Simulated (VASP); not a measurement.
# RPA total energies of C (Graphite 3R), part 2 of 8

Aim: total energies of C (Graphite 3R) from exact exchange and RPA correlation, beside cheaper functionals. The scan starts from a database cell, scaled to the smallest volume of the series. The cell has space group R-3m. The start is a cell from a database of measured crystal structures.

VASP 6.6.1, plane waves and PAW; the level of theory is named at each step.

So far. Step 3 (Exact exchange, volume ratio 0.92): The Hartree-Fock energy on these orbitals is -15.2379 eV an atom. Step 4 (Empty bands, volume ratio 0.92): WAVECAR now holds 504 bands for 8 electrons. Its independent-particle dielectric tensor has xx, yy, zz = 16.2, 16.2, 4.3 on this mesh, which isn't tested for convergence in mesh or bands and lacks local fields.

The database entry behind the starting cell is an old determination (1942), so it need not match the best structure at ambient conditions.

### Step 5. RPA correlation, volume ratio 0.92

This step: RPA correlation on LDA orbitals; plane waves and PAW (C_GW) (VASP 6.6.1).

The RPA correlation energy follows from the response function on imaginary frequencies; VASP computes it for a row of response cutoffs and extrapolates.

INCAR reads:

```
SYSTEM = C
PREC = Accurate
ENCUT = 560
ISMEAR = 0
SIGMA = 0.05
LREAL = .FALSE.
GGA = CA
NBANDS = 504
ALGO = ACFDT
ENCUTGW = 160
NOMEGA = 12
PRECFOCK = Fast
LWAVE = .FALSE.
LCHARG = .FALSE.
```

POSCAR reads:

```
C
1.0
    1.1943670030      0.6895681107      3.2552659373
   -1.1943670030      0.6895681107      3.2552659373
    0.0000000000     -1.3791362214      3.2552659373
C
2
Direct
    0.8360000000      0.8360000000      0.8360000000
    0.1640000000      0.1640000000      0.1640000000
```

KPOINTS reads:

```
Automatic mesh
0
Gamma
8 8 8
0 0 0
```

PAW data sets: C_GW (LDA family, release 64).

Started as:

```console
> mpirun -np 4 vasp_std
```

Log:

```text
[banner, memory and clock lines left out]
running    4 mpi-ranks, on    1 nodes
 distrk:  each k-point on    4 cores,    1 groups
 distr:  one band on    1 cores,    4 groups

 POSCAR found type information on POSCAR C
 POSCAR found :  1 types and       2 ions
 LDA part: xc-table for (Slater(with rela. corr.)+CA(PZ))
 , standard interpolation
 found WAVECAR, reading the header
 POSCAR, INCAR and KPOINTS ok, starting setup
 FFT: planning ... GRIDC
 FFT: planning ... GRID_SOFT
 FFT: planning ... GRID
 reading WAVECAR
 the WAVECAR file was read successfully
 initial charge from wavefunction
 available memory per node:    256.72 GB, setting MAXMEM to    262881

 The Fermi energy was updated, please check that it is located mid-gap
 values below the HOMO (VB) or above the LUMO (CB) will cause erroneous energies
 E-fermi :   5.5415

 the WAVEDER file was read successfully
 set NWRITE>2 for more details about minimax calculation
 number of imaginary grid points requested:      12
 number of distinct grids requested:  1
 quadrature errors minimized for energies in [ 0.145E+01, 0.572E+03 ]
 bosonic grid (T=0, re) determined with error: 0.1079E-06
 bosonic grid (re): 0.1079E-06
       0.3559       1.1641       2.2974       4.1058       7.1970
      12.6927      22.7491      41.6563      78.2984     152.2994
     314.5288     784.3226
energies w=
    0.000    0.356    0.000    1.164    0.000    2.297    0.000    4.106
    0.000    7.197    0.000   12.693    0.000   22.749    0.000   41.656
    0.000   78.298    0.000  152.299    0.000  314.529    0.000  784.323
 responsefunction array rank=      84
 LDA part: xc-table for (Slater(with rela. corr.)+CA(PZ))
 , standard interpolation

 min. memory requirement per mpi rank    592.0 MB, per node   2368.1 MB

 allocating   3 responsefunctions rank=    84
 shmem allocating  12 responsefunctions rank=    84
 response function shared by NCSHMEM nodes    1
 Doing            3  frequencies on each core in blocks of           12
NQ=   1    0.0000    0.0000    0.0000,
|.........|.........|.........|.........
 performed      12288000 updates of chi_q(r,r)
 total number of BLAS operations        523.86 Gflops
NQ=   2    0.1250    0.0000    0.0000,
|.........|.........|.........|.........
 performed      24576000 updates of chi_q(r,r)
 total number of BLAS operations       1137.38 Gflops
NQ=   3    0.2500    0.0000    0.0000,
|.........|.........|.........|.........
 performed      36864000 updates of chi_q(r,r)
 total number of BLAS operations       1720.22 Gflops
NQ=   4    0.3750    0.0000   -0.0000,
|.........|.........|.........|.........
 performed      49152000 updates of chi_q(r,r)
 total number of BLAS operations       2201.91 Gflops
NQ=   5    0.5000    0.0000    0.0000,
|.........|.........|.........|.........
 performed      61440000 updates of chi_q(r,r)
 total number of BLAS operations       2630.12 Gflops
NQ=   6    0.1250    0.1250    0.0000,
|.........|.........|.........|.........
 performed      73728000 updates of chi_q(r,r)
 total number of BLAS operations       3228.21 Gflops
NQ=   7    0.2500    0.1250   -0.0000,
|.........|.........|.........|.........
 performed      86016000 updates of chi_q(r,r)
 total number of BLAS operations       3811.05 Gflops
NQ=   8    0.3750    0.1250    0.0000,
|.........|.........|.........|.........
 performed      98304000 updates of chi_q(r,r)
 total number of BLAS operations       4409.13 Gflops
NQ=   9    0.5000    0.1250    0.0000,
|.........|.........|.........|.........
 performed     110592000 updates of chi_q(r,r)
 total number of BLAS operations       4890.82 Gflops
NQ=  10   -0.3750    0.1250    0.0000,
|.........|.........|.........|.........
 performed     122880000 updates of chi_q(r,r)
 total number of BLAS operations       5372.51 Gflops
NQ=  11   -0.2500    0.1250    0.0000,
|.........|.........|.........|.........
 performed     135168000 updates of chi_q(r,r)
 total number of BLAS operations       5955.35 Gflops
NQ=  12   -0.1250    0.1250    0.0000,
|.........|.........|.........|.........
 performed     147456000 updates of chi_q(r,r)
 total number of BLAS operations       6568.87 Gflops
NQ=  13    0.2500    0.2500    0.0000,
|.........|.........|.........|.........
 performed     159744000 updates of chi_q(r,r)
 total number of BLAS operations       7166.95 Gflops
NQ=  14    0.3750    0.2500    0.0000,
|.........|.........|.........|.........
 performed     172032000 updates of chi_q(r,r)
 total number of BLAS operations       7719.91 Gflops
NQ=  15    0.5000    0.2500   -0.0000,
|.........|.........|.........|.........
 performed     184320000 updates of chi_q(r,r)
 total number of BLAS operations       8243.77 Gflops
NQ=  16   -0.3750    0.2500   -0.0000,
|.........|.........|.........|.........
 performed     196608000 updates of chi_q(r,r)
 total number of BLAS operations       8725.46 Gflops
NQ=  17   -0.2500    0.2500    0.0000,
|.........|.........|.........|.........
 performed     208896000 updates of chi_q(r,r)
 total number of BLAS operations       9263.78 Gflops
NQ=  18    0.3750    0.3750   -0.0000,
|.........|.........|.........|.........
 performed     221184000 updates of chi_q(r,r)
 total number of BLAS operations       9846.62 Gflops
NQ=  19    0.5000    0.3750    0.0000,
|.........|.........|.........|.........
 performed     233472000 updates of chi_q(r,r)
 total number of BLAS operations      10356.23 Gflops
NQ=  20   -0.3750    0.3750    0.0000,
|.........|.........|.........|.........
 performed     245760000 updates of chi_q(r,r)
 total number of BLAS operations      10865.84 Gflops
NQ=  21    0.5000    0.5000    0.0000,
|.........|.........|.........|.........
 performed     258048000 updates of chi_q(r,r)
 total number of BLAS operations      11375.44 Gflops
NQ=  22    0.1250    0.1250    0.1250,
|.........|.........|.........|.........
 performed     270336000 updates of chi_q(r,r)
 total number of BLAS operations      11988.96 Gflops
NQ=  23    0.2500    0.1250    0.1250,
|.........|.........|.........|.........
 performed     282624000 updates of chi_q(r,r)
 total number of BLAS operations      12649.96 Gflops
NQ=  24    0.3750    0.1250    0.1250,
|.........|.........|.........|.........
 performed     294912000 updates of chi_q(r,r)
 total number of BLAS operations      13217.76 Gflops
NQ=  25    0.5000    0.1250    0.1250,
|.........|.........|.........|.........
 performed     307200000 updates of chi_q(r,r)
 total number of BLAS operations      13741.62 Gflops
NQ=  26   -0.3750    0.1250    0.1250,
|.........|.........|.........|.........
 performed     319488000 updates of chi_q(r,r)
 total number of BLAS operations      14209.65 Gflops
NQ=  27   -0.2500    0.1250    0.1250,
|.........|.........|.........|.........
 performed     331776000 updates of chi_q(r,r)
 total number of BLAS operations      14719.25 Gflops
NQ=  28   -0.1250    0.1250    0.1250,
|.........|.........|.........|.........
 performed     344064000 updates of chi_q(r,r)
 total number of BLAS operations      15272.21 Gflops
NQ=  29    0.2500    0.2500    0.1250,
|.........|.........|.........|.........
 performed     356352000 updates of chi_q(r,r)
 total number of BLAS operations      15796.08 Gflops
NQ=  30    0.3750    0.2500    0.1250,
|.........|.........|.........|.........
 performed     368640000 updates of chi_q(r,r)
 total number of BLAS operations      16378.92 Gflops
NQ=  31    0.5000    0.2500    0.1250,
|.........|.........|.........|.........
 performed     380928000 updates of chi_q(r,r)
 total number of BLAS operations      16946.72 Gflops
NQ=  32   -0.3750    0.2500    0.1250,
|.........|.........|.........|.........
 performed     393216000 updates of chi_q(r,r)
 total number of BLAS operations      17414.75 Gflops
NQ=  33   -0.2500    0.2500    0.1250,
|.........|.........|.........|.........
 performed     405504000 updates of chi_q(r,r)
 total number of BLAS operations      17910.30 Gflops
NQ=  34   -0.1250    0.2500    0.1250,
|.........|.........|.........|.........
 performed     417792000 updates of chi_q(r,r)
 total number of BLAS operations      18463.26 Gflops
NQ=  35    0.3750    0.3750    0.1250,
|.........|.........|.........|.........
 performed     430080000 updates of chi_q(r,r)
 total number of BLAS operations      19046.11 Gflops
NQ=  36    0.5000    0.3750    0.1250,
|.........|.........|.........|.........
 performed     442368000 updates of chi_q(r,r)
 total number of BLAS operations      19569.97 Gflops
NQ=  37   -0.3750    0.3750    0.1250,
|.........|.........|.........|.........
 performed     454656000 updates of chi_q(r,r)
 total number of BLAS operations      20051.66 Gflops
NQ=  38   -0.2500    0.3750    0.1250,
|.........|.........|.........|.........
 performed     466944000 updates of chi_q(r,r)
 total number of BLAS operations      20561.26 Gflops
NQ=  39   -0.1250    0.3750    0.1250,
|.........|.........|.........|.........
 performed     479232000 updates of chi_q(r,r)
 total number of BLAS operations      21114.22 Gflops
NQ=  40    0.5000    0.5000    0.1250,
|.........|.........|.........|.........
 performed     491520000 updates of chi_q(r,r)
 total number of BLAS operations      21682.03 Gflops
NQ=  41   -0.3750    0.5000    0.1250,
|.........|.........|.........|.........
 performed     503808000 updates of chi_q(r,r)
 total number of BLAS operations      22205.89 Gflops
NQ=  42   -0.2500    0.5000    0.1250,
|.........|.........|.........|.........
 performed     516096000 updates of chi_q(r,r)
 total number of BLAS operations      22715.50 Gflops
NQ=  43   -0.1250    0.5000    0.1250,
|.........|.........|.........|.........
 performed     528384000 updates of chi_q(r,r)
 total number of BLAS operations      23197.19 Gflops
NQ=  44   -0.3750   -0.3750    0.1250,
|.........|.........|.........|.........
 performed     540672000 updates of chi_q(r,r)
 total number of BLAS operations      23721.05 Gflops
NQ=  45   -0.2500   -0.3750    0.1250,
|.........|.........|.........|.........
 performed     552960000 updates of chi_q(r,r)
 total number of BLAS operations      24216.60 Gflops
NQ=  46   -0.2500   -0.2500    0.1250,
|.........|.........|.........|.........
 performed     565248000 updates of chi_q(r,r)
 total number of BLAS operations      24726.21 Gflops
NQ=  47    0.2500    0.2500    0.2500,
|.........|.........|.........|.........
 performed     577536000 updates of chi_q(r,r)
 total number of BLAS operations      25387.20 Gflops
NQ=  48    0.3750    0.2500    0.2500,
|.........|.........|.........|.........
 performed     589824000 updates of chi_q(r,r)
 total number of BLAS operations      25985.29 Gflops
NQ=  49    0.5000    0.2500    0.2500,
|.........|.........|.........|.........
 performed     602112000 updates of chi_q(r,r)
 total number of BLAS operations      26553.09 Gflops
NQ=  50   -0.3750    0.2500    0.2500,
|.........|.........|.........|.........
 performed     614400000 updates of chi_q(r,r)
 total number of BLAS operations      27062.70 Gflops
NQ=  51   -0.2500    0.2500    0.2500,
|.........|.........|.........|.........
 performed     626688000 updates of chi_q(r,r)
 total number of BLAS operations      27558.25 Gflops
NQ=  52    0.3750    0.3750    0.2500,
|.........|.........|.........|.........
 performed     638976000 updates of chi_q(r,r)
 total number of BLAS operations      28171.76 Gflops
NQ=  53    0.5000    0.3750    0.2500,
|.........|.........|.........|.........
 performed     651264000 updates of chi_q(r,r)
 total number of BLAS operations      28724.72 Gflops
NQ=  54   -0.3750    0.3750    0.2500,
|.........|.........|.........|.........
 performed     663552000 updates of chi_q(r,r)
 total number of BLAS operations      29234.33 Gflops
NQ=  55   -0.2500    0.3750    0.2500,
|.........|.........|.........|.........
 performed     675840000 updates of chi_q(r,r)
 total number of BLAS operations      29758.19 Gflops
NQ=  56    0.5000    0.5000    0.2500,
|.........|.........|.........|.........
 performed     688128000 updates of chi_q(r,r)
 total number of BLAS operations      30253.74 Gflops
NQ=  57   -0.3750    0.5000    0.2500,
|.........|.........|.........|.........
 performed     700416000 updates of chi_q(r,r)
 total number of BLAS operations      30777.61 Gflops
NQ=  58   -0.2500    0.5000    0.2500,
|.........|.........|.........|.........
 performed     712704000 updates of chi_q(r,r)
 total number of BLAS operations      31287.21 Gflops
NQ=  59   -0.3750   -0.3750    0.2500,
|.........|.........|.........|.........
 performed     724992000 updates of chi_q(r,r)
 total number of BLAS operations      31840.17 Gflops
NQ=  60    0.3750    0.3750    0.3750,
|.........|.........|.........|.........
 performed     737280000 updates of chi_q(r,r)
 total number of BLAS operations      32485.15 Gflops
NQ=  61    0.5000    0.3750    0.3750,
|.........|.........|.........|.........
 performed     749568000 updates of chi_q(r,r)
 total number of BLAS operations      33083.23 Gflops
NQ=  62   -0.3750    0.3750    0.3750,
|.........|.........|.........|.........
 performed     761856000 updates of chi_q(r,r)
 total number of BLAS operations      33564.92 Gflops
NQ=  63    0.5000    0.5000    0.3750,
|.........|.........|.........|.........
 performed     774144000 updates of chi_q(r,r)
 total number of BLAS operations      34147.76 Gflops
NQ=  64   -0.3750    0.5000    0.3750,
|.........|.........|.........|.........
 performed     786432000 updates of chi_q(r,r)
 total number of BLAS operations      34657.37 Gflops
NQ=  65    0.5000    0.5000    0.5000,
|.........|.........|.........|.........
 performed     798720000 updates of chi_q(r,r)
 total number of BLAS operations      35351.00 Gflops
 entering main loop
```

Run time: 15 min. Hardware: 4 MPI ranks of Intel Xeon Platinum 8559C (Emerald Rapids), shared host; peak memory 3 GiB; 59 min of CPU time.

Parts of OUTCAR (step 5):

```text
   k-points           NKPTS =     65   k-points in BZ     NKDIM =    512   number of bands    NBANDS=    504

   NELECT =       8.0000    total number of electrons

 E-fermi :   5.5415

 Hartree contr. to MP2           -0.208815      0.000000

 Hartree contr. to MP2           -0.206021      0.000000

 Hartree contr. to MP2           -0.206874      0.000000

 Hartree contr. to MP2           -0.034323      0.000000

      cutoff energy     smooth cutoff   RPA   correlation   Hartree contr. to MP2

      cutoff energy     smooth cutoff   RPA   correlation   Hartree contr. to MP2
---------------------------------------------------------------------------------
            160.000           128.000      -11.8271408988      -18.8233599479
            152.381           121.905      -11.6975604900      -18.6728908594
            145.125           116.100      -11.5605612357      -18.5113482165
            138.214           110.571      -11.4159292452      -18.3379417002
            131.632           105.306      -11.2641931316      -18.1527659923
            125.364           100.291      -11.1044012076      -17.9542719532
            119.394            95.516      -10.9375508137      -17.7432436508
            113.709            90.967      -10.7632947529      -17.5188448330
  linear regression

  converged value                          -13.4064989746      -20.7713121988

[... 7 parts as in an earlier step ...]

[... 2 further parts left out ...]
```

This step gave:

| Item | Value |
| --- | --- |
| RPA correlation energy | -13.41 eV |

Extrapolated by the program to an infinite response cutoff, the correlation energy is -6.7032 eV an atom. With exact exchange the total is -21.9412 eV an atom.

(Part 2 of 8 ends here.)

[Lines on the potential files, build, host, timing and source positions are cut from VASP's logs without a mark.]

[Logs are printed without paths, hosts, clocks, repeated set-up lines and the standing remarks that a program may print on its own settings, such as how far it seeks lower states.]

[Hosts, paths, dates, database ids (printed as entryN), source tags and the programs' standing remarks are cut or masked in the printed files.]

[Pressures printed for these runs are not shown converged in the cutoff: they can be off by several GPa and have the wrong sign.]
